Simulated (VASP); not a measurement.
# AlOs (Pm-3m) in VASP: a series of runs

The runs below take AlOs through single point, relaxation of cell and atoms, with PBEsol.

Program: VASP 6.6.1. These are calculated values, not measurements. Logs are shortened: lines on timing, memory, paths and dates and some standing lists are left out, and cuts for length are marked.

## Step 1: The cell of the first run

It takes space group Pm-3m (No. 221, cubic). The conventional cell has a = 2.989 Å, b = 2.989 Å, c = 2.989 Å, α = 90.00°, β = 90.00°, γ = 90.00°. Al (site symmetry m-3m) has 8 Os at 2.59 Å and 6 Al at 2.99 Å within 3.4 Å. Os (site symmetry m-3m) has 8 Al at 2.59 Å and 6 Os at 2.99 Å within 3.4 Å.

## Step 2: Single point, PBEsol

Input file INCAR:

```
PREC = Accurate
ENCUT = 520
EDIFF = 1E-7
ISMEAR = -1
SIGMA = 0.08
LREAL = F
LASPH = T
NELM = 80
ALGO = Normal
ISIF = 2
LWAVE = F
LCHARG = F
GGA = PS
NBANDS = 12
```

Input file KPOINTS:

```
regular mesh
0
Gamma
  16 16 16
```

Input file POSCAR:

```
AlOs
1.0
    2.9893539518      0.0000000000      0.0000000000
    0.0000000000      2.9893539518      0.0000000000
    0.0000000000      0.0000000000      2.9893539518
Al Os
1 1
Direct
    0.0000000000      0.0000000000      0.0000000000
    0.5000000000      0.5000000000      0.5000000000
```

Potentials or basis: VASP PAW PBE potentials, release 64 (Al, Os).

The run is started by

```bash
$ cat potpaw_PBE.64/Al/POTCAR potpaw_PBE.64/Os/POTCAR > POTCAR
$ mpirun -np 1 vasp_std > vasp.out
```

OUTCAR:

```text
PREC = Accurate
   ENCUT = 520
   EDIFF = 1E-7
   ISMEAR = -1
   LREAL = F
   LASPH = T
   NELM = 80
   ISIF = 2
   GGA = PS

 ion  position               nearest neighbor table
   1  0.000  0.000  0.000-   2 2.59   2 2.59   2 2.59   2 2.59   2 2.59   2 2.59   2 2.59   2 2.59

   2  0.500  0.500  0.500-   1 2.59   1 2.59   1 2.59   1 2.59   1 2.59   1 2.59   1 2.59   1 2.59

  LATTYP: Found a simple cubic cell.
 ALAT       =     2.9893539518

  Lattice vectors:

 A1 = (   2.9893539518,   0.0000000000,   0.0000000000)
 A2 = (   0.0000000000,   2.9893539518,   0.0000000000)
 A3 = (   0.0000000000,   0.0000000000,   2.9893539518)

Analysis of symmetry for initial positions (statically):
=====================================================================
 Subroutine PRICEL returns:
 Original cell was already a primitive cell.

 Routine SETGRP: Setting up the symmetry group for a
 simple cubic supercell.

 Subroutine GETGRP returns: Found 48 space group operations
 (whereof 48 operations were pure point group operations)
 out of a pool of 48 trial point group operations.

The static configuration has the point symmetry O_h .

Analysis of symmetry for dynamics (positions and initial velocities):
=====================================================================
 Subroutine PRICEL returns:
 Original cell was already a primitive cell.

 Routine SETGRP: Setting up the symmetry group for a
 simple cubic supercell.

 Subroutine GETGRP returns: Found 48 space group operations
 (whereof 48 operations were pure point group operations)
 out of a pool of 48 trial point group operations.

The dynamic configuration has the point symmetry O_h .

 Subroutine INISYM returns: Found 48 space group operations
 (whereof 48 operations are pure point group operations),
 and found     1 'primitive' translations

----------------------------------------------------------------------------------------

                                     Primitive cell

  volume of cell :      26.7136

  direct lattice vectors                    reciprocal lattice vectors
     2.989353952  0.000000000  0.000000000     0.334520440  0.000000000  0.000000000
     0.000000000  2.989353952  0.000000000     0.000000000  0.334520440  0.000000000
     0.000000000  0.000000000  2.989353952     0.000000000  0.000000000  0.334520440

  length of vectors
     2.989353952  2.989353952  2.989353952     0.334520440  0.334520440  0.334520440

[... 89 lines left out ...]
   TEBEG  =    0.0;   TEEND  =   0.0 temperature during run
   PSTRESS=    0.0 pullay stress
   NELECT =      11.0000    total number of electrons
   NUPDOWN=      -1.0000    fix difference up-down
   EMIN   =  10.00;   EMAX   =-10.00  energy-range for DOS
   EFERMI =   0.00;   METHOD = LEGACY
   ISMEAR =    -1;   SIGMA  =   0.08  broadening in eV -4-tet -1-fermi 0-gaus
   EFERMI_NEDOS =   21; number of points for ismear=-14 and -15
   IALGO  =     38    algorithm
   IMIX   =      4    mixing-type and parameters
     AMIX     =   0.40;   BMIX     =  1.00
     AMIX_MAG =   1.60;   BMIX_MAG =  1.00
  volume/ion in A,a.u.               =      13.36        90.14
  Fermi-wavevector in a.u.,A,eV,Ry     =   1.217947  2.301586 20.182812  1.483395
  Thomas-Fermi vector in A             =   2.353250
   LORBIT       =      0    0 simple, 1 ext, 2 COOP (PROOUT), +10 PAW based schemes
   GGA     = PS    functional components
   LHFCALC =     F    Hartree Fock is set to
   AEXX    =    0.0000 exact exchange contribution
   IVDW    =     0    specifies the selected vdW correction
   LEPSILON=     F    determine dielectric tensor
   LRPA    =     F    only Hartree local field effects (RPA)
 non-spin polarized calculation
  energy-cutoff  :      520.00
  volume of cell :       26.71
 maximum number of plane-waves:       739
 NGX is ok and might be reduce to    24
   NGX = 11   NGY = 11   NGZ = 11

 number of electron      11.0000002 magnetization

 Free energy of the ion-electron system (eV)
  ---------------------------------------------------
  ext. energy  EPLUGINS =         0.00000000
  ---------------------------------------------------
  free energy    TOTEN  =       -17.09123768 eV

  energy without entropy =      -17.06271057  energy(sigma->0) =      -17.07697413

 E-fermi :   9.0113     XC(G=0): -12.7568

 val. band max:        9.0054626815   @ k =   0.3750   0.3750   0.3125
 cond. band min:       9.0167539331   @ k =   0.5000   0.4375   0.1250
 fundamental gap:      0.0112912516
 Fermi energy:         9.0113010587

 k-point     1 :       0.0000    0.0000    0.0000
  band No.  band energies     occupation
      1      -1.9992      2.00000
      2       4.7565      2.00000
      3       4.7565      2.00000
      4       9.4272      0.01099
      5       9.4272      0.01099
      6       9.4272      0.01099
      7      14.6552      0.00000
      8      14.6552      0.00000
      9      14.6552      0.00000
     10      20.5980      0.00000
     11      20.5980      0.00000
     12      22.3628      0.00000
[... 331 lines left out ...]
 k-point    24 :       0.5000    0.1250    0.0000
  band No.  band energies     occupation
      1       2.0770      2.00000
      2       2.9525      2.00000
      3       5.8640      2.00000
      4       7.0632      2.00000
      5       7.2174      2.00000
      6       9.3754      0.02089
      7      11.6315      0.00000
      8      16.5097      0.00000
      9      17.9262      0.00000
     10      20.4768      0.00000
     11      20.6879      0.00000
     12      21.9076      0.00000

 [... further k-points ...]

------------------------ aborting loop because EDIFF is reached ----------------------------------------

  FORCE on cell =-STRESS in cart. coord.  units (eV):
  Direction    XX          YY          ZZ          XY          YZ          ZX
  --------------------------------------------------------------------------------------
  -------------------------------------------------------------------------------------
  Total        0.2543615      0.2543615      0.2543615     -0.0000000      0.0000000     -0.0000000
  in kB       15.2556242     15.2556242     15.2556242     -0.0000000      0.0000000     -0.0000000
  external PRESSURE =      15.2556242 kB  Pullay stress =       0.0000000 kB

 VOLUME and BASIS-vectors are now :
 -----------------------------------------------------------------------------
  energy-cutoff  :      520.00
  volume of cell :       26.71
      direct lattice vectors                 reciprocal lattice vectors
     2.989353952  0.000000000  0.000000000     0.334520440  0.000000000  0.000000000
     0.000000000  2.989353952  0.000000000     0.000000000  0.334520440  0.000000000
     0.000000000  0.000000000  2.989353952     0.000000000  0.000000000  0.334520440

 POSITION                                       TOTAL-FORCE (eV/Angst)
 -----------------------------------------------------------------------------------
      0.00000      0.00000      0.00000         0.000000      0.000000      0.000000
      1.49468      1.49468      1.49468         0.000000      0.000000      0.000000
 -----------------------------------------------------------------------------------
    total drift:                                0.000000     -0.000000     -0.000000

  FREE ENERGIE OF THE ION-ELECTRON SYSTEM (eV)
  ---------------------------------------------------
  free  energy   TOTEN  =       -17.0912376849 eV

  energy  without entropy=      -17.0627105715  energy(sigma->0) =      -17.07697413
```

OSZICAR:

```text
N       E                     dE             d eps       ncg     rms          rms(c)
DAV:   1     0.380543773632E+02    0.38054E+02   -0.44733E+03  4008   0.743E+02
DAV:   2    -0.156803492007E+02   -0.53735E+02   -0.48381E+02  4172   0.204E+02
DAV:   3    -0.179387740054E+02   -0.22584E+01   -0.22190E+01  4964   0.360E+01
DAV:   4    -0.179589707058E+02   -0.20197E-01   -0.20182E-01  4424   0.391E+00
DAV:   5    -0.179593264394E+02   -0.35573E-03   -0.35573E-03  4868   0.523E-01    0.155E+01
DAV:   6    -0.171758509464E+02    0.78348E+00   -0.23696E+00  5300   0.114E+01    0.433E+00
DAV:   7    -0.171152737631E+02    0.60577E-01   -0.64759E-02  4196   0.191E+00    0.248E+00
DAV:   8    -0.170912526017E+02    0.24021E-01   -0.15334E-02  4584   0.819E-01    0.309E-01
DAV:   9    -0.170912421203E+02    0.10481E-04   -0.36370E-04  4592   0.159E-01    0.123E-01
DAV:  10    -0.170912379608E+02    0.41595E-05   -0.32227E-05  4696   0.349E-02    0.680E-03
DAV:  11    -0.170912378320E+02    0.12878E-06   -0.93334E-07  4580   0.856E-03    0.582E-03
DAV:  12    -0.170912376256E+02    0.20636E-06   -0.13582E-07  3036   0.270E-03    0.240E-03
DAV:  13    -0.170912376849E+02   -0.59284E-07   -0.56852E-09  2384   0.734E-04
   1 F= -.17091238E+02 E0= -.17076974E+02  d E =-.285271E-01
```

stdout:

```text
POSCAR found type information on POSCAR AlOs
 POSCAR found :  2 types and       2 ions
 scaLAPACK will be used
 -----------------------------------------------------------------------------
|                                                                             |
|                                                                             |
|     You enforced a specific xc type in the INCAR file but a different       |
|     I HOPE YOU KNOW WHAT YOU ARE DOING!                                     |
|                                                                             |
 -----------------------------------------------------------------------------

 LDA part: xc-table for (Slater+PW92), standard interpolation
 POSCAR, INCAR and KPOINTS ok, starting setup
 FFT: planning ... GRIDC
 FFT: planning ... GRID_SOFT
 FFT: planning ... GRID
 WAVECAR not read
 entering main loop
```

Run time: 12 s. Hardware: 1 thread of Intel Xeon 6975P-C (Granite Rapids), shared host; peak memory 0.18 GiB.

Results:

```yaml
Free_energy: -17.0912 eV
Pressure: 1.5 GPa
Band_gap_on_the_k_mesh: zero (an odd number of electrons rules out a gap without spin polarisation)
```

Caveat: the PAW data sets were made with another functional, which shifts forces and pressure a little; spin-orbit coupling is left out, which moves the levels of the heavy elements.

## Step 3: Single point, PBEsol

This run uses another cell than the first one, of 13.31 Å³/atom.

Edit INCAR of step 2 so:

```diff
@@ -2,3 +2,3 @@
 ENCUT = 520
-EDIFF = 1E-7
+EDIFF = 1E-6
 ISMEAR = -1
```

Input file KPOINTS:

```
Automatic mesh
0
Gamma
  16 16 16
```

Input file POSCAR:

```
AlOs
1.0
    2.9855253458      0.0000000000      0.0000000000
    0.0000000000      2.9855253458      0.0000000000
    0.0000000000      0.0000000000      2.9855253458
Al Os
1 1
Direct
    0.0000000000      0.0000000000      0.0000000000
    0.5000000000      0.5000000000      0.5000000000
```

Potentials or basis: VASP PAW PBE potentials, release 64 (Al, Os).

The run is started by

```bash
$ cat potpaw_PBE.64/Al/POTCAR potpaw_PBE.64/Os/POTCAR > POTCAR
$ mpirun -np 1 vasp_std > vasp.out
```

OUTCAR:

```text
PREC = Accurate
   ENCUT = 520
   EDIFF = 1E-6
   ISMEAR = -1
   LREAL = F
   LASPH = T
   NELM = 80
   ISIF = 2
   GGA = PS

 ion  position               nearest neighbor table
   1  0.000  0.000  0.000-   2 2.59   2 2.59   2 2.59   2 2.59   2 2.59   2 2.59   2 2.59   2 2.59

   2  0.500  0.500  0.500-   1 2.59   1 2.59   1 2.59   1 2.59   1 2.59   1 2.59   1 2.59   1 2.59

  LATTYP: Found a simple cubic cell.
 ALAT       =     2.9855253458

[... 546 lines left out ...]

 [... further k-points ...]

------------------------ aborting loop because EDIFF is reached ----------------------------------------

  FORCE on cell =-STRESS in cart. coord.  units (eV):
  Direction    XX          YY          ZZ          XY          YZ          ZX
  --------------------------------------------------------------------------------------
  -------------------------------------------------------------------------------------
  Total        0.4194512      0.4194512      0.4194512     -0.0000000      0.0000000     -0.0000000
  in kB       25.2539774     25.2539774     25.2539774     -0.0000000      0.0000000     -0.0000000
  external PRESSURE =      25.2539774 kB  Pullay stress =       0.0000000 kB

 VOLUME and BASIS-vectors are now :
 -----------------------------------------------------------------------------
  energy-cutoff  :      520.00
  volume of cell :       26.61
      direct lattice vectors                 reciprocal lattice vectors
     2.985525346  0.000000000  0.000000000     0.334949426  0.000000000  0.000000000
     0.000000000  2.985525346  0.000000000     0.000000000  0.334949426  0.000000000
     0.000000000  0.000000000  2.985525346     0.000000000  0.000000000  0.334949426

 POSITION                                       TOTAL-FORCE (eV/Angst)
 -----------------------------------------------------------------------------------
      0.00000      0.00000      0.00000         0.000000      0.000000      0.000000
      1.49276      1.49276      1.49276         0.000000      0.000000      0.000000
 -----------------------------------------------------------------------------------
    total drift:                                0.000000     -0.000000     -0.000000

  FREE ENERGIE OF THE ION-ELECTRON SYSTEM (eV)
  ---------------------------------------------------
  free  energy   TOTEN  =       -17.0899057454 eV

  energy  without entropy=      -17.0615430777  energy(sigma->0) =      -17.07572441
```

stdout:

```text
POSCAR found type information on POSCAR AlOs
 POSCAR found :  2 types and       2 ions
 scaLAPACK will be used
 -----------------------------------------------------------------------------
|                                                                             |
|                                                                             |
|     You enforced a specific xc type in the INCAR file but a different       |
|     I HOPE YOU KNOW WHAT YOU ARE DOING!                                     |
|                                                                             |
 -----------------------------------------------------------------------------

 LDA part: xc-table for (Slater+PW92), standard interpolation
 POSCAR, INCAR and KPOINTS ok, starting setup
 FFT: planning ... GRIDC
 FFT: planning ... GRID_SOFT
 FFT: planning ... GRID
 WAVECAR not read
 entering main loop
```

It took 11 s on 1 thread of Intel Xeon 6975P-C (Granite Rapids), shared host; peak memory 0.18 GiB.

Results:

```yaml
Free_energy: -17.0899 eV
Pressure: 2.5 GPa
Band_gap_on_the_k_mesh: zero (an odd number of electrons rules out a gap without spin polarisation)
```

Caveat: the PAW data sets were made with another functional, which shifts forces and pressure a little; spin-orbit coupling is left out, which moves the levels of the heavy elements.

(Part 1 of 2 ends here.)
